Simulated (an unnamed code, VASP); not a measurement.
# SnO2 in two plane-wave programs

Aim: how closely do two programs agree when they are given the same cell, functional and k mesh? The cell is taken from a series of runs on this material, whose earlier steps may have relaxed, scaled, displaced or heated it; both programs get it as it stands.

Method: plane waves, with VASP 6.6.1 beside it; PBE, in the unnamed code.

## (1) Set-up

The cell holds 3 atoms: 1 Sn and 2 O. Cell: a = 3.227 Å, b = 3.227 Å, c = 17.020 Å, α = 90.0°, β = 90.0°, γ = 120.0°. Vacuum lies along c.

## (2) the unnamed code: single point, PBE

The unnamed code runs on its default PAW (the set named soft_2) files.

A single point takes one fixed geometry, so differences don't come from the geometry; what else differs is listed under the comparison.

The input, input.yaml:

```yaml
crystal:
  lattice:
    - [3.2270406535, 0.0, 0.0]
    - [-1.6135203267, 2.794699185, 0.0]
    - [0.0, 0.0, 17.02]
  atoms:
    - { symbol: Sn, position: [0.0, 0.0, 0.5] }
    - { symbol: O, position: [0.6666666667, 0.3333333333, 0.559454896] }
    - { symbol: O, position: [0.3333333333, 0.6666666667, 0.440545104] }
kpoints:
  mp_grid: { grid: [9, 9, 1] }
  band_path:
    path:
      - [0.0, 0.0, 0.0]
      - [0.5, 0.0, 0.0]
      - [0.33333333, 0.33333333, 0.0]
      - [0.0, 0.0, 0.0]
    npoints: 20
scf:
  occupations: { method: fermi_dirac, width: 0.05 }
  n_extra_bands: 7
hamiltonian:
  xc: pbe
  pseudopotentials: { kind: paw }
output:
  forces: true
  stress: true
  populations: true
  write_bands: true
  write_density: true
  write_potential: true
  elf: true
  volumetric_format: npy
```

Launch:

```bash
> dft run input.yaml --threads 4 --pin off --max-ram 8192MiB --backend cpu --events-out ev --progress --plain --runs-dir out
```

Numbers of over 12 decimals in the logs are rounded to 6 here.

What it wrote:

```text
scf.n_extra_bands = 7 over 13 filled bands (N_el = 26.0): the run solves 20 bands
Engine: dft, x86_64-unknown-linux-gnu
Pseudopotentials: kind: paw
Pseudopotential: Sn, paw, valence charge 14, recommended cutoff 420 eV (normal), Sn.paw
Pseudopotential: O, paw, valence charge 6, recommended cutoff 420 eV (normal), O.paw
Functional definition: PBE
  parameter kappa = 0.804
  parameter beta = 0.066725
  exchange = pbe_x(kappa = kappa, mu = beta*pi^2/3)
  correlation = pbe_c(beta = beta)
Crystal: 3 atoms, lattice volume = 153.497 Å³
Basis set: ecut = 420 eV, 3069 PW (Γ), exchange–correlation on 48×48×240 points (8 copies of the dense FFT grid, shifted against one another)
Bands: 20, of which v1, the nominal top of the filled ones, is band 13 counted from 1 (12 counted from 0)
Symmetry: 12 space group operations
Space group: P-3m1 (ITA 164), of the structure as read, at distance tolerance 5.4e-5 Å
k-points: 12 of 81
Non-local potential: Sn, projectors of the file, l = 0: 2, l = 1: 2, l = 2: 2, l = 3: 2
Non-local potential: O, projectors of the file, l = 0: 2, l = 1: 2, l = 2: 1
PAW form: soft (Blöchl's): semilocal exchange-correlation on the pseudo side does not see the compensation charge
PAW one-centre angular grid: Sn, 590 points (default); XC on 64 Gauss nodes
PAW one-centre angular grid: O, 110 points (default); XC on 64 Gauss nodes
Initial density: superposition of atomic densities (neutral atoms: chi_scale 0, normalization atom), corrected by the library's trained network
Initial wavefunctions: pseudopotential atomic-orbital guess
Functional: x = pbe(κ = 0.804, μ = 0.219515), c = pbe(β = 0.066725)
SCF iter   1: F=—  HF=-7158.521740 eV  |F-HF|=—  |Δ(HF+E_count)|=         —  Δρ=1.59e-3  dr2=2.66e-3  ethr=1.77e-3  ⟨swp⟩=8.0  Hψ=1484  notcnv=0  defer=5
preconditioner: auto → none  [insulator: Δε(μ)=2.611 eV  Ē_g=20.560 eV  σ=0.050 eV  W_gap=1.00  n_scr=10 (ndim 8)  ℏωp=15.3 eV  f_vac=0.720  D(μ)=0.00/eV (n_scr^D=0)  ε∞_Penn≈1.6]
SCF iter   2: F=—  HF=-7158.521600 eV  |F-HF|=—  |Δ(HF+E_count)|=   1.40e-4  Δρ=1.04e-3  dr2=8.26e-4  ethr=1.02e-5  ⟨swp⟩=2.8  Hψ=616  notcnv=0  defer=21
SCF iter   3: F=—  HF=-7158.521487 eV  |F-HF|=—  |Δ(HF+E_count)|=   1.13e-4  Δρ=4.02e-4  dr2=1.01e-4  ethr=3.18e-6  ⟨swp⟩=2.2  Hψ=303  notcnv=0  defer=21
SCF iter   4: F=—  HF=-7158.521583 eV  |F-HF|=—  |Δ(HF+E_count)|=   9.62e-5  Δρ=1.07e-4  dr2=9.22e-6  ethr=3.90e-7  ⟨swp⟩=2.4  Hψ=380  notcnv=0  defer=21
SCF iter   5: F=—  HF=-7158.521543 eV  |F-HF|=—  |Δ(HF+E_count)|=   4.04e-5  Δρ=2.36e-5  dr2=6.58e-7  ethr=3.55e-8  ⟨swp⟩=2.2  Hψ=380  notcnv=0  defer=21
SCF iter   6: F=-7158.521547 eV  HF=-7158.521547 eV  |F-HF|=5.87e-8  |Δ(HF+E_count)|=   4.14e-6  Δρ=6.20e-6  dr2=6.15e-8  ethr=3.85e-10  ⟨swp⟩=19.1  Hψ=2335  notcnv=0
SCF 1 converged in 6 iterations: F = -7158.521547 eV  dr2 = 6.15e-8
  greatest PAW one-centre occupation: 0.996 electrons in one spin orbital (limit 2), on the Sn atom at site 0 (counted from 0), in its partial waves of l = 2
NSCF: frozen V_eff on 61 k-points
WARN: The output density's exchange-correlation potential varies sharply where the density is thin. Do not read a vacuum level from v_tot or v_xc, or from such a field of the output density. On a cell that repeats whose density bears no net charge and no dipole along the vacuum's axis use v_es (v_loc + v_h of the components); under efield.dipole_correction with no amplitude use v_es + v_field, which holds any externa [...]
SCF converged after 6 iterations
Free energy (F): -7158.521547 eV
Harris-Foulkes:  -7158.521547 eV  (|F-HF|=5.87e-8)
Internal energy: -7158.521547 eV  (E = F + TS)
E sigma→0 (E₀):  -7158.521547 eV
Fermi energy:    -2.893015 eV
--- Per-component energies (eV) ---
  E_band       = -398.801962
  E_kinetic    = 537.635640
  E_local      = -14569.541594  (includes V_loc(G=0)·N_el)
  E_nonlocal   = 66.363228
  E_hartree    = 7144.982578
  E_xc         = -526.977873
  E_vxc        = -281.120570  (∫ρ·V_xc dr)
  E_paw        = -4462.364007  (= ΣΔE_a)
  E_vpaw       = -442.116670  (= ΣTr[D̂ρ^β])
  E_aug_tail   = 0.004822  (compensation charges beyond the density's cutoff)
  E_ewald      = 4651.375659
  E_smearing   = -0.000000  (= −TS)
  E_closure    = -0.000000  (closes the sum)
  Σ components = -7158.521547   (vs F -7158.521547, Δ=0.00e0)
--- Forces (eV/Å), atoms counted from 1 ---
  atom   1  Sn     0.00000000     0.00000000     0.00000000
  atom   2  O      0.00000000    -0.00000000    -0.00041628
  atom   3  O     -0.00000000     0.00000000     0.00041628
  max |Σ_I F_I| component: 1.85e-17 eV/Å
--- Stress (GPa, compression-positive) ---
        0.015047      -0.000000       0.000000
       -0.000000       0.015047      -0.000000
        0.000000      -0.000000       0.001576
  P = ⅓ Tr σ = 0.0106 GPa (0.106 kbar)
--- Band table (eV; the first three rows and the last of 12) ---
  k-point 0: bands = [... 9 lower, -5.4324, -4.9964, -4.9964, -4.8345, -1.6608, 1.4789, 3.7547, 3.9234, ... 3 higher]
  k-point 1: bands = [... 9 lower, -5.7400, -5.2937, -4.8606, -4.5785, -1.0808, 1.8997, 3.9430, 4.1708, ... 3 higher]
  k-point 2: bands = [... 9 lower, -6.2822, -5.5070, -4.7340, -4.4521, 0.0327, 2.6826, 4.3898, 4.9046, ... 3 higher]
  k-point 11: bands = [... 9 lower, -7.7619, -6.7992, -4.4207, -4.4207, 1.9601, 5.5381, 6.0263, 6.0263, ... 3 higher]
--- Löwdin populations: 3 sites ---
  site symbol       q [e]
     0     Sn     12.3098
     1      O      6.7718
     2      O      6.7718
  spilling = 0.005638 (of n_electrons = 26.000000)
```

Run time: 1.7 s. Hardware: 4 threads of AMD EPYC 7B13 (Zen 3), shared host; peak memory 0.48 GiB.

The column dr2 measures how far the density is from self-consistency, as an energy; F and HF (Harris–Foulkes) agree once it is small.

## (3) VASP: single point, PBE

The same cell, functional, mesh and smearing now go to VASP, with its own data sets.

Lines of VASP's logs that name or quote its potential files are left out.

The input, INCAR:

```
SYSTEM = SnO2
PREC = Accurate
ENCUT = 600
EDIFF = 1E-06
NELM = 120
ISMEAR = -1
SIGMA = 0.05
LREAL = .FALSE.
ALGO = Normal
GGA = PE
NBANDS = 19
LORBIT = 11
LWAVE = .FALSE.
LCHARG = .FALSE.
ISIF = 2
LASPH = .TRUE.
GGA_COMPAT = .FALSE.
EFERMI = MIDGAP
```

The input, POSCAR:

```
SnO2
1.0
    3.2270406535      0.0000000000      0.0000000000
   -1.6135203267      2.7946991850      0.0000000000
    0.0000000000      0.0000000000     17.0200000000
Sn O
1 2
Direct
    0.0000000000      0.0000000000      0.5000000000
    0.6666666667      0.3333333333      0.5594548960
    0.3333333333      0.6666666667      0.4405451040
```

The input, KPOINTS:

```
Automatic mesh
0
Gamma
9 9 1
0 0 0
```

PAW data sets: Sn_d and O (PBE family, release 64).

Launch:

```bash
> mpirun -np 1 vasp_std
```

What it wrote:

```text
[banner, memory and clock lines left out]
running    1 mpi-ranks, on    1 nodes
 distrk:  each k-point on    1 cores,    1 groups
 distr:  one band on    1 cores,    1 groups

 POSCAR found type information on POSCAR SnO
 POSCAR found :  2 types and       3 ions
 LDA part: xc-table for (Slater+PW92), standard interpolation
 POSCAR, INCAR and KPOINTS ok, starting setup
 FFT: planning ... GRIDC
 FFT: planning ... GRID_SOFT
 FFT: planning ... GRID
 WAVECAR not read
 entering main loop
       N       E                     dE             d eps       ncg     rms          rms(c)
DAV:   1     0.276112488958E+03    0.27611E+03   -0.13162E+04   456   0.139E+03
DAV:   2     0.175094914314E+02   -0.25860E+03   -0.24998E+03   606   0.351E+02
DAV:   3    -0.201549779848E+02   -0.37664E+02   -0.37536E+02   560   0.151E+02
DAV:   4    -0.211641126643E+02   -0.10091E+01   -0.10083E+01   634   0.294E+01
DAV:   5    -0.211849549501E+02   -0.20842E-01   -0.20841E-01   597   0.388E+00    0.107E+01
DAV:   6    -0.182038984136E+02    0.29811E+01   -0.13860E+01   724   0.602E+01    0.447E+00
DAV:   7    -0.182086724457E+02   -0.47740E-02   -0.78093E-01   468   0.697E+00    0.223E+00
DAV:   8    -0.181888677222E+02    0.19805E-01   -0.77709E-02   547   0.290E+00    0.703E-01
DAV:   9    -0.181862358089E+02    0.26319E-02   -0.14336E-02   652   0.187E+00    0.984E-02
DAV:  10    -0.181868256621E+02   -0.58985E-03   -0.21720E-03   504   0.460E-01    0.397E-02
DAV:  11    -0.181868906196E+02   -0.64958E-04   -0.15342E-04   657   0.134E-01    0.185E-02
DAV:  12    -0.181869534756E+02   -0.62856E-04   -0.14116E-05   559   0.277E-02    0.971E-03
DAV:  13    -0.181870030672E+02   -0.49592E-04   -0.15876E-05   608   0.480E-02    0.858E-03
DAV:  14    -0.181870465838E+02   -0.43517E-04   -0.24879E-05   539   0.215E-02    0.635E-03
DAV:  15    -0.181870796149E+02   -0.33031E-04   -0.37223E-06   463   0.221E-02    0.234E-03
DAV:  16    -0.181871010247E+02   -0.21410E-04   -0.83628E-07   452   0.601E-03    0.251E-03
DAV:  17    -0.181871210365E+02   -0.20012E-04   -0.87796E-07   440   0.543E-03    0.544E-04
DAV:  18    -0.181871272581E+02   -0.62216E-05   -0.31262E-07   457   0.301E-03    0.538E-04
DAV:  19    -0.181871280728E+02   -0.81474E-06   -0.20302E-08   476   0.139E-03
   1 F= -.18187128E+02 E0= -.18187128E+02  d E =-.434176E-11
```

Parts of OUTCAR (step 3):

```text
ion  position               nearest neighbor table
   1  0.000  0.000  0.500-   2 2.12   3 2.12   3 2.12   2 2.12   2 2.12   3 2.12
   2  0.667  0.333  0.559-   1 2.12   1 2.12   1 2.12
   3  0.333  0.667  0.441-   1 2.12   1 2.12   1 2.12

  LATTYP: Found a hexagonal cell.
 ALAT       =     3.2270406535
 C/A-ratio  =     5.2741820843

 Subroutine GETGRP returns: Found 12 space group operations
 (whereof 12 operations were pure point group operations)

The static configuration has the point symmetry D_3d.

 Found     12 irreducible k-points:

   k-points           NKPTS =     12   k-points in BZ     NKDIM =     12   number of bands    NBANDS=     19

   dimension x,y,z NGX =    28 NGY =   28 NGZ =  140
   dimension x,y,z NGXF=    56 NGYF=   56 NGZF=  280

   ENCUT  =  600.0 eV  44.10 Ry    6.64 a.u.   6.45  6.45 33.99*2*pi/ulx,y,z

   NELECT =      26.0000    total number of electrons

 k-points in reciprocal lattice and weights: Automatic mesh
   0.00000000  0.00000000  0.00000000       0.012
   0.11111111  0.00000000  0.00000000       0.074
   0.22222222  0.00000000  0.00000000       0.074
   0.33333333  0.00000000  0.00000000       0.074
   0.44444444  0.00000000  0.00000000       0.074
   0.11111111  0.11111111  0.00000000       0.074
   0.22222222  0.11111111  0.00000000       0.148
   0.33333333  0.11111111  0.00000000       0.148
   0.44444444  0.11111111  0.00000000       0.074
   0.22222222  0.22222222  0.00000000       0.074
   0.33333333  0.22222222  0.00000000       0.148
   0.33333333  0.33333333  0.00000000       0.025

 average (electrostatic) potential at core
       1-110.1743       2 -78.4214       3 -78.4214

 E-fermi :  -3.7795

 k-point     1 :       0.0000    0.0000    0.0000
  band No.  band energies     occupation
    ...
      9      -6.2381      2.00000
     10      -6.2381      2.00000
     11      -5.8009      2.00000
     12      -5.8009      2.00000
     13      -5.6374      2.00000
     14      -2.4798      0.00000
     15       0.6778      0.00000
     16       2.9848      0.00000
     17       3.1506      0.00000
     18       3.9837      0.00000
    ...

 k-point     2 :       0.1111    0.0000    0.0000
  band No.  band energies     occupation
    ...
      9      -6.8206      2.00000
     10      -6.5459      2.00000
     11      -6.0990      2.00000
     12      -5.6652      2.00000
     13      -5.3788      2.00000
     14      -1.8980      0.00000
     15       1.0983      0.00000
     16       3.1714      0.00000
     17       3.3974      0.00000
     18       4.1421      0.00000
    ...

 k-point     3 :       0.2222    0.0000    0.0000
  band No.  band energies     occupation
    ...
      9      -7.7730      2.00000
     10      -7.0885      2.00000
     11      -6.3075      2.00000
     12      -5.5382      2.00000
     13      -5.2496      2.00000
     14      -0.7821      0.00000
     15       1.8788      0.00000
     16       3.6057      0.00000
     17       4.1305      0.00000
     18       4.4687      0.00000
    ...

  Total        0.1696202      0.1696202      0.0130592      0.0000000      0.0000000      0.0000000
  in kB        1.7704723      1.7704723      0.1363097      0.0000000      0.0000000      0.0000000
  external PRESSURE =       1.2257514 kB  Pullay stress =       0.0000000 kB

  energy-cutoff  :      600.00
  volume of cell :      153.50
      direct lattice vectors                 reciprocal lattice vectors
     3.227040654  0.000000000  0.000000000     0.309881439  0.178910132  0.000000000
    -1.613520327  2.794699185  0.000000000     0.000000000  0.357820264  0.000000000
     0.000000000  0.000000000 17.020000000     0.000000000  0.000000000  0.058754407

 POSITION                                       TOTAL-FORCE (eV/Angst)
 -----------------------------------------------------------------------------------
      0.00000      0.00000      8.51000        -0.000000      0.000000     -0.000000
      1.61352      0.93157      9.52192         0.000000     -0.000000      0.048185
     -0.00000      1.86313      7.49808        -0.000000      0.000000     -0.048185
 -----------------------------------------------------------------------------------
    total drift:                                0.000000     -0.000000     -0.000000

  FREE ENERGIE OF THE ION-ELECTRON SYSTEM (eV)
  ---------------------------------------------------
  free  energy   TOTEN  =       -18.1871280728 eV

  energy  without entropy=      -18.1871280728  energy(sigma->0) =      -18.18712807

 total charge
# of ion       s       p       d       tot
------------------------------------------
    1        0.917   1.031  10.303  12.251
    2        1.573   3.422   0.000   4.995
    3        1.573   3.422   0.000   4.995
--------------------------------------------------
tot          4.063   7.875  10.303  22.241

[... 3 further parts left out ...]
```

## (4) Comparison

Known differences besides the potentials themselves: the cutoff is 420 eV in the unnamed code and 600 eV in VASP. Total energies have different zeros and are not compared.

Both answers:

```tsv
quantity	unnamed code	VASP	difference
pressure (GPa)	0.01	0.12	-0.11
gap on the k mesh (eV)	2.622	2.599	+0.023
```

Forces (eV/Å; atoms numbered as in POSCAR):

```tsv
atom	unnamed code x, y, z	VASP x, y, z
Sn1	0.000, 0.000, 0.000	0.000, 0.000, 0.000
O2	0.000, 0.000, 0.000	0.000, 0.000, 0.048
O3	0.000, 0.000, 0.000	0.000, 0.000, -0.048
```

The forces differ by 23 meV/Å r.m.s., where the r.m.s. force is 0.000 eV/Å in the unnamed code and 0.023 eV/Å in VASP: the atoms lie near their places of rest in the unnamed code, so a percentage would say little (all taken over all components). A gap on the mesh is an upper bound, since the band edges may lie between its points. Where the cell holds vacuum, a pressure given here is an average over it and none of the material.

## (5) Summary of results

| Property | Result |
| --- | --- |
| r.m.s. force difference (single point, PBE) | 23 meV/Å |

What this shows: The r.m.s. force difference is 23 meV/Å (single point, PBE), beyond the 12 meV/Å picked in this series as the mark of a large difference. What causes the difference of the single point, PBE pair stays open here. Such differences can come from data sets, numerical settings and the points named under the comparisons, not from the functional's error against experiment.

[Lines on the potential files, build, host, timing and source positions are cut from VASP's logs without a mark.]

[Logs are printed without paths, hosts, clocks, repeated set-up lines and the standing remarks that a program may print on its own settings, such as how far it seeks lower states.]

[Hosts, paths, dates, database ids (printed as entryN), source tags and the programs' standing remarks are cut or masked in the printed files.]

[VASP runs that did not converge can be left out without a line of their own.]
